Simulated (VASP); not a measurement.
# Cu3Pd (P4/mmm) in VASP: notebook, part 3 of 3

VASP 6.6.1. The steps go on from the part before.

**4. Electric field gradients, PBEsol (zz strain of +2 %)**

INCAR reads:

```
SYSTEM = Cu3Pd
PREC = Accurate ; ENCUT = 520
EDIFF = 1E-8 ; ISMEAR = -1
SIGMA = 0.05 ; LREAL = .FALSE.
LASPH = .TRUE. ; NELM = 120
ALGO = Normal ; ISIF = 2
LWAVE = .FALSE. ; LCHARG = .FALSE.
GGA = PS ; LEFG = .TRUE.
NBANDS = 30 ; GGA_COMPAT = .FALSE.
```

KPOINTS reads:

```
regular mesh
0
G
  11 11 11
  0 0 0
```

POSCAR reads:

```
Cu3Pd
1.0
    3.6970000000      0.0000000000      0.0000000000
    0.0000000000      3.6970000000      0.0000000000
    0.0000000000      0.0000000000      3.7321800000
Cu Pd
3 1
Direct
    0.0000000000      0.5000000000      0.5000000000
    0.5000000000      0.0000000000      0.5000000000
    0.5000000000      0.5000000000      0.0000000000
    0.0000000000      0.0000000000      0.0000000000
```

Potentials or basis: VASP PAW PBE potentials, release 64 (Cu, Pd).

Command:

```sh
cat potpaw_PBE.64/Cu/POTCAR potpaw_PBE.64/Pd/POTCAR > POTCAR
mpirun -np 1 vasp_std > vasp.out
```

OUTCAR:

```text
SYSTEM = Cu3Pd
   PREC = Accurate
   ENCUT = 520
   EDIFF = 1E-8
   ISMEAR = -1
   LREAL = .FALSE.
   LASPH = .TRUE.
   NELM = 120
   ISIF = 2
   GGA = PS

 ion  position               nearest neighbor table
   1  0.000  0.500  0.500-   2 2.61   2 2.61   2 2.61   2 2.61   4 2.63   3 2.63   4 2.63   4 2.63
                             4 2.63   3 2.63   3 2.63   3 2.63
   2  0.500  0.000  0.500-   1 2.61   1 2.61   1 2.61   1 2.61   4 2.63   3 2.63   3 2.63   3 2.63
                             4 2.63   4 2.63   4 2.63   3 2.63
   3  0.500  0.500  0.000-   4 2.61   4 2.61   4 2.61   4 2.61   2 2.63   2 2.63   2 2.63   2 2.63
                             1 2.63   1 2.63   1 2.63   1 2.63
   4  0.000  0.000  0.000-   3 2.61   3 2.61   3 2.61   3 2.61   2 2.63   1 2.63   2 2.63   1 2.63
                             2 2.63   1 2.63   2 2.63   1 2.63

  LATTYP: Found a simple tetragonal cell.
 ALAT       =     3.6970000000
 C/A-ratio  =     1.0095158236

  Lattice vectors:

 A1 = (   3.6970000000,   0.0000000000,   0.0000000000)
 A2 = (   0.0000000000,   3.6970000000,   0.0000000000)
 A3 = (   0.0000000000,   0.0000000000,   3.7321800000)

Analysis of symmetry for initial positions (statically):
=====================================================================
 Subroutine PRICEL returns:
 Original cell was already a primitive cell.

 Routine SETGRP: Setting up the symmetry group for a
 simple tetragonal supercell.

 Subroutine GETGRP returns: Found 16 space group operations
 (whereof 16 operations were pure point group operations)
 out of a pool of 16 trial point group operations.

The static configuration has the point symmetry D_4h.

Analysis of symmetry for dynamics (positions and initial velocities):
=====================================================================
 Subroutine PRICEL returns:
 Original cell was already a primitive cell.

 Routine SETGRP: Setting up the symmetry group for a
 simple tetragonal supercell.

 Subroutine GETGRP returns: Found 16 space group operations
 (whereof 16 operations were pure point group operations)
 out of a pool of 16 trial point group operations.

The dynamic configuration has the point symmetry D_4h.

 Subroutine INISYM returns: Found 16 space group operations
 (whereof 16 operations are pure point group operations),
 and found     1 'primitive' translations

----------------------------------------------------------------------------------------

                                     Primitive cell

  volume of cell :      51.0107

  direct lattice vectors                    reciprocal lattice vectors
     3.697000000  0.000000000  0.000000000     0.270489586  0.000000000  0.000000000
     0.000000000  3.697000000  0.000000000     0.000000000  0.270489586  0.000000000
     0.000000000  0.000000000  3.732180000     0.000000000  0.000000000  0.267939917

  length of vectors
     3.697000000  3.697000000  3.732180000     0.270489586  0.270489586  0.267939917

[... 97 lines left out ...]
   EMIN   =  10.00;   EMAX   =-10.00  energy-range for DOS
   EFERMI =   0.00;   METHOD = LEGACY
   ISMEAR =    -1;   SIGMA  =   0.05  broadening in eV -4-tet -1-fermi 0-gaus
   EFERMI_NEDOS =   21; number of points for ismear=-14 and -15
   IALGO  =     38    algorithm
   IMIX   =      4    mixing-type and parameters
     AMIX     =   0.40;   BMIX     =  1.00
     AMIX_MAG =   1.60;   BMIX_MAG =  1.00
  volume/ion in A,a.u.               =      12.75        86.06
  Fermi-wavevector in a.u.,A,eV,Ry     =   1.546478  2.922420 32.539626  2.391595
  Thomas-Fermi vector in A             =   2.651709
   LORBIT       =      0    0 simple, 1 ext, 2 COOP (PROOUT), +10 PAW based schemes
   GGA     = PS    functional components
   LHFCALC =     F    Hartree Fock is set to
   AEXX    =    0.0000 exact exchange contribution
   IVDW    =     0    specifies the selected vdW correction
   LEPSILON=     F    determine dielectric tensor
   LRPA    =     F    only Hartree local field effects (RPA)
 non-spin polarized calculation
  energy-cutoff  :      520.00
  volume of cell :       51.01
 maximum number of plane-waves:      1394
 NGX is ok and might be reduce to    28
   NGX = 13   NGY = 13   NGZ = 13

 number of electron      43.0000088 magnetization

 Free energy of the ion-electron system (eV)
  ---------------------------------------------------
  ext. energy  EPLUGINS =         0.00000000
  ---------------------------------------------------
  free energy    TOTEN  =       -19.23938565 eV

  energy without entropy =      -19.22653578  energy(sigma->0) =      -19.23296072

 E-fermi :   7.6734     XC(G=0): -12.9344

 val. band max:        7.6431622082   @ k =   0.0909   0.0909   0.2727
 cond. band min:       7.7081879649   @ k =   0.2727   0.0000   0.3636
 fundamental gap:      0.0650257567
 Fermi energy:         7.6734419845

 k-point     1 :       0.0000    0.0000    0.0000
  band No.  band energies     occupation
      1      -0.8285      2.00000
      2       2.6726      2.00000
      3       2.6777      2.00000
      4       3.3950      2.00000
      5       3.3950      2.00000
      6       3.3980      2.00000
[... 781 lines left out ...]
     29      19.2131      0.00000
     30      19.5009      0.00000

 [... further k-points ...]

------------------------ aborting loop because EDIFF is reached ----------------------------------------

  FORCE on cell =-STRESS in cart. coord.  units (eV):
  Direction    XX          YY          ZZ          XY          YZ          ZX
  --------------------------------------------------------------------------------------
  -------------------------------------------------------------------------------------
  Total       -2.0223672     -2.0223672     -2.2004944      0.0000000      0.0000000      0.0000000
  in kB      -63.5197996    -63.5197996    -69.1145321      0.0000000      0.0000000      0.0000000
  external PRESSURE =     -65.3847105 kB  Pullay stress =       0.0000000 kB

 VOLUME and BASIS-vectors are now :
 -----------------------------------------------------------------------------
  energy-cutoff  :      520.00
  volume of cell :       51.01
      direct lattice vectors                 reciprocal lattice vectors
     3.697000000  0.000000000  0.000000000     0.270489586  0.000000000  0.000000000
     0.000000000  3.697000000  0.000000000     0.000000000  0.270489586  0.000000000
     0.000000000  0.000000000  3.732180000     0.000000000  0.000000000  0.267939917

 POSITION                                       TOTAL-FORCE (eV/Angst)
 -----------------------------------------------------------------------------------
      0.00000      1.84850      1.86609         0.000000      0.000000      0.000000
      1.84850      0.00000      1.86609         0.000000      0.000000      0.000000
      1.84850      1.84850      0.00000         0.000000      0.000000      0.000000
      0.00000      0.00000      0.00000         0.000000      0.000000      0.000000
 -----------------------------------------------------------------------------------
    total drift:                                0.000000      0.000000      0.000000

  FREE ENERGIE OF THE ION-ELECTRON SYSTEM (eV)
  ---------------------------------------------------
  free  energy   TOTEN  =       -19.2393856543 eV

  energy  without entropy=      -19.2265357800  energy(sigma->0) =      -19.23296072

 Electric field gradients (V/A^2)
---------------------------------------------------------------------
 ion       V_xx      V_yy      V_zz      V_xy      V_xz      V_yz
---------------------------------------------------------------------
   1      25.317   -12.514   -12.803    -0.000     0.000    -0.000
   2     -12.514    25.317   -12.803    -0.000    -0.000    -0.000
   3     -13.097   -13.097    26.194     0.000     0.000    -0.000
   4      -0.330    -0.330     0.660     0.000    -0.000     0.000
---------------------------------------------------------------------

 Electric field gradients after diagonalization (V/A^2)
 (convention: |V_zz| > |V_xx| > |V_yy|)
----------------------------------------------------------------------
 ion       V_xx      V_yy      V_zz     asymmetry (V_yy - V_xx)/ V_zz
----------------------------------------------------------------------
   1     -12.803   -12.514    25.317       0.011
   2     -12.803   -12.514    25.317       0.011
   3     -13.097   -13.097    26.194       0.000
   4      -0.330    -0.330     0.660       0.000
----------------------------------------------------------------------

           NMR quadrupolar parameters

 Cq : quadrupolar parameter    Cq=e*Q*V_zz/h
 eta: asymmetry parameters     (V_yy - V_xx)/ V_zz
 Q  : nuclear electric quadrupole moment in mb (millibarn)
----------------------------------------------------------------------
 ion       Cq(MHz)       eta       Q (mb)
----------------------------------------------------------------------
   1       0.061       0.011       1.000
   2       0.061       0.011       1.000
   3       0.063       0.000       1.000
   4       0.002       0.000       1.000
----------------------------------------------------------------------
```

OSZICAR:

```text
N       E                     dE             d eps       ncg     rms          rms(c)
DAV:   1     0.341782538997E+03    0.34178E+03   -0.18853E+04  7912   0.228E+03
DAV:   2     0.835580293859E+01   -0.33343E+03   -0.31604E+03  7608   0.399E+02
DAV:   3    -0.222331574783E+02   -0.30589E+02   -0.28932E+02  8480   0.154E+02
DAV:   4    -0.230642510271E+02   -0.83109E+00   -0.82924E+00 10780   0.306E+01
[... 10 lines left out ...]
DAV:  15    -0.192393860468E+02    0.64892E-07   -0.16736E-06 12354   0.221E-02    0.312E-03
DAV:  16    -0.192393857213E+02    0.32545E-06   -0.64196E-07 10894   0.150E-02    0.532E-04
DAV:  17    -0.192393856875E+02    0.33773E-07   -0.39103E-08  7406   0.303E-03    0.270E-04
DAV:  18    -0.192393856621E+02    0.25448E-07   -0.36576E-09  4974   0.105E-03    0.818E-05
DAV:  19    -0.192393856543E+02    0.77480E-08   -0.10936E-09  4896   0.384E-04
   1 F= -.19239386E+02 E0= -.19232961E+02  d E =-.128499E-01
```

stdout:

```text
POSCAR found type information on POSCAR CuPd
 POSCAR found :  2 types and       4 ions
 scaLAPACK will be used
 -----------------------------------------------------------------------------
|                                                                             |
|                                                                             |
|     You enforced a specific xc type in the INCAR file but a different       |
|     I HOPE YOU KNOW WHAT YOU ARE DOING!                                     |
|                                                                             |
 -----------------------------------------------------------------------------

 LDA part: xc-table for (Slater+PW92), standard interpolation
 POSCAR, INCAR and KPOINTS ok, starting setup
 FFT: planning ... GRIDC
 FFT: planning ... GRID_SOFT
 FFT: planning ... GRID
 WAVECAR not read
 entering main loop
ion   1

ion   2

ion   3

ion   4
```

It took 4.3 min on 1 thread of Oxide Virtual Turin-like, shared host; peak memory 0.25 GiB.

Results:

```yaml
Free_energy: -19.2394 eV
Pressure: -6.5 GPa
Band_gap_on_the_k_mesh: zero (an odd number of electrons rules out a gap without spin polarisation)
Largest_electric_field_gradient_by_atom: Cu +25.3, +26.2 (each value once); Pd +0.7 V/Å²
```

Stress tensor (GPa, compression positive):
```
-6.35  0.00  0.00
 0.00 -6.35  0.00
 0.00  0.00 -6.91
```

Electric field gradients, principal values (V/Å²):
| atom | least | middle | greatest (by size) |
| --- | --- | --- | --- |
| 1 Cu | -12.514 | -12.803 | 25.317 |
| 2 Cu | -12.514 | -12.803 | 25.317 |
| 3 Cu | -13.097 | -13.097 | 26.194 |
| 4 Pd | -0.330 | -0.330 | 0.660 |

Caveat: the cell differs from its parent crystal (zz strain of +2 %); the cell stands under tension; without QUAD_EFG the Cq values of the log hold for a quadrupole moment of 1 mb, not for the nuclei; the PAW data sets were made with another functional, which shifts forces and pressure a little.

**5. The runs side by side**

| cell | gap on the mesh (eV) | pressure (GPa) |
| --- | --- | --- |
| a = 3.697, b = 3.697, c = 3.586 Å, 4 atoms | none | -0.2 |
| a = 3.697, b = 3.697, c = 3.696 Å, 4 atoms | none | -5.1 |
| a = 3.697, b = 3.697, c = 3.732 Å, 4 atoms | none | -6.5 |

Alike in all rows: task electric field gradients; level PBEsol; potentials or basis VASP PAW PBE potentials, release 64 (Cu, Pd); no spin polarisation; k mesh 11 × 11 × 11; cutoff (eV) 520; smearing fermi-dirac 0.05 eV.

Caveats: the PAW data sets were made with another functional, which shifts forces and pressure a little; the cell stands under tension (at least some runs).

Absolute energies hang on the potentials; compare differences alone.

The gap in the log of VASP goes by the Fermi energy; the results here count the filled bands.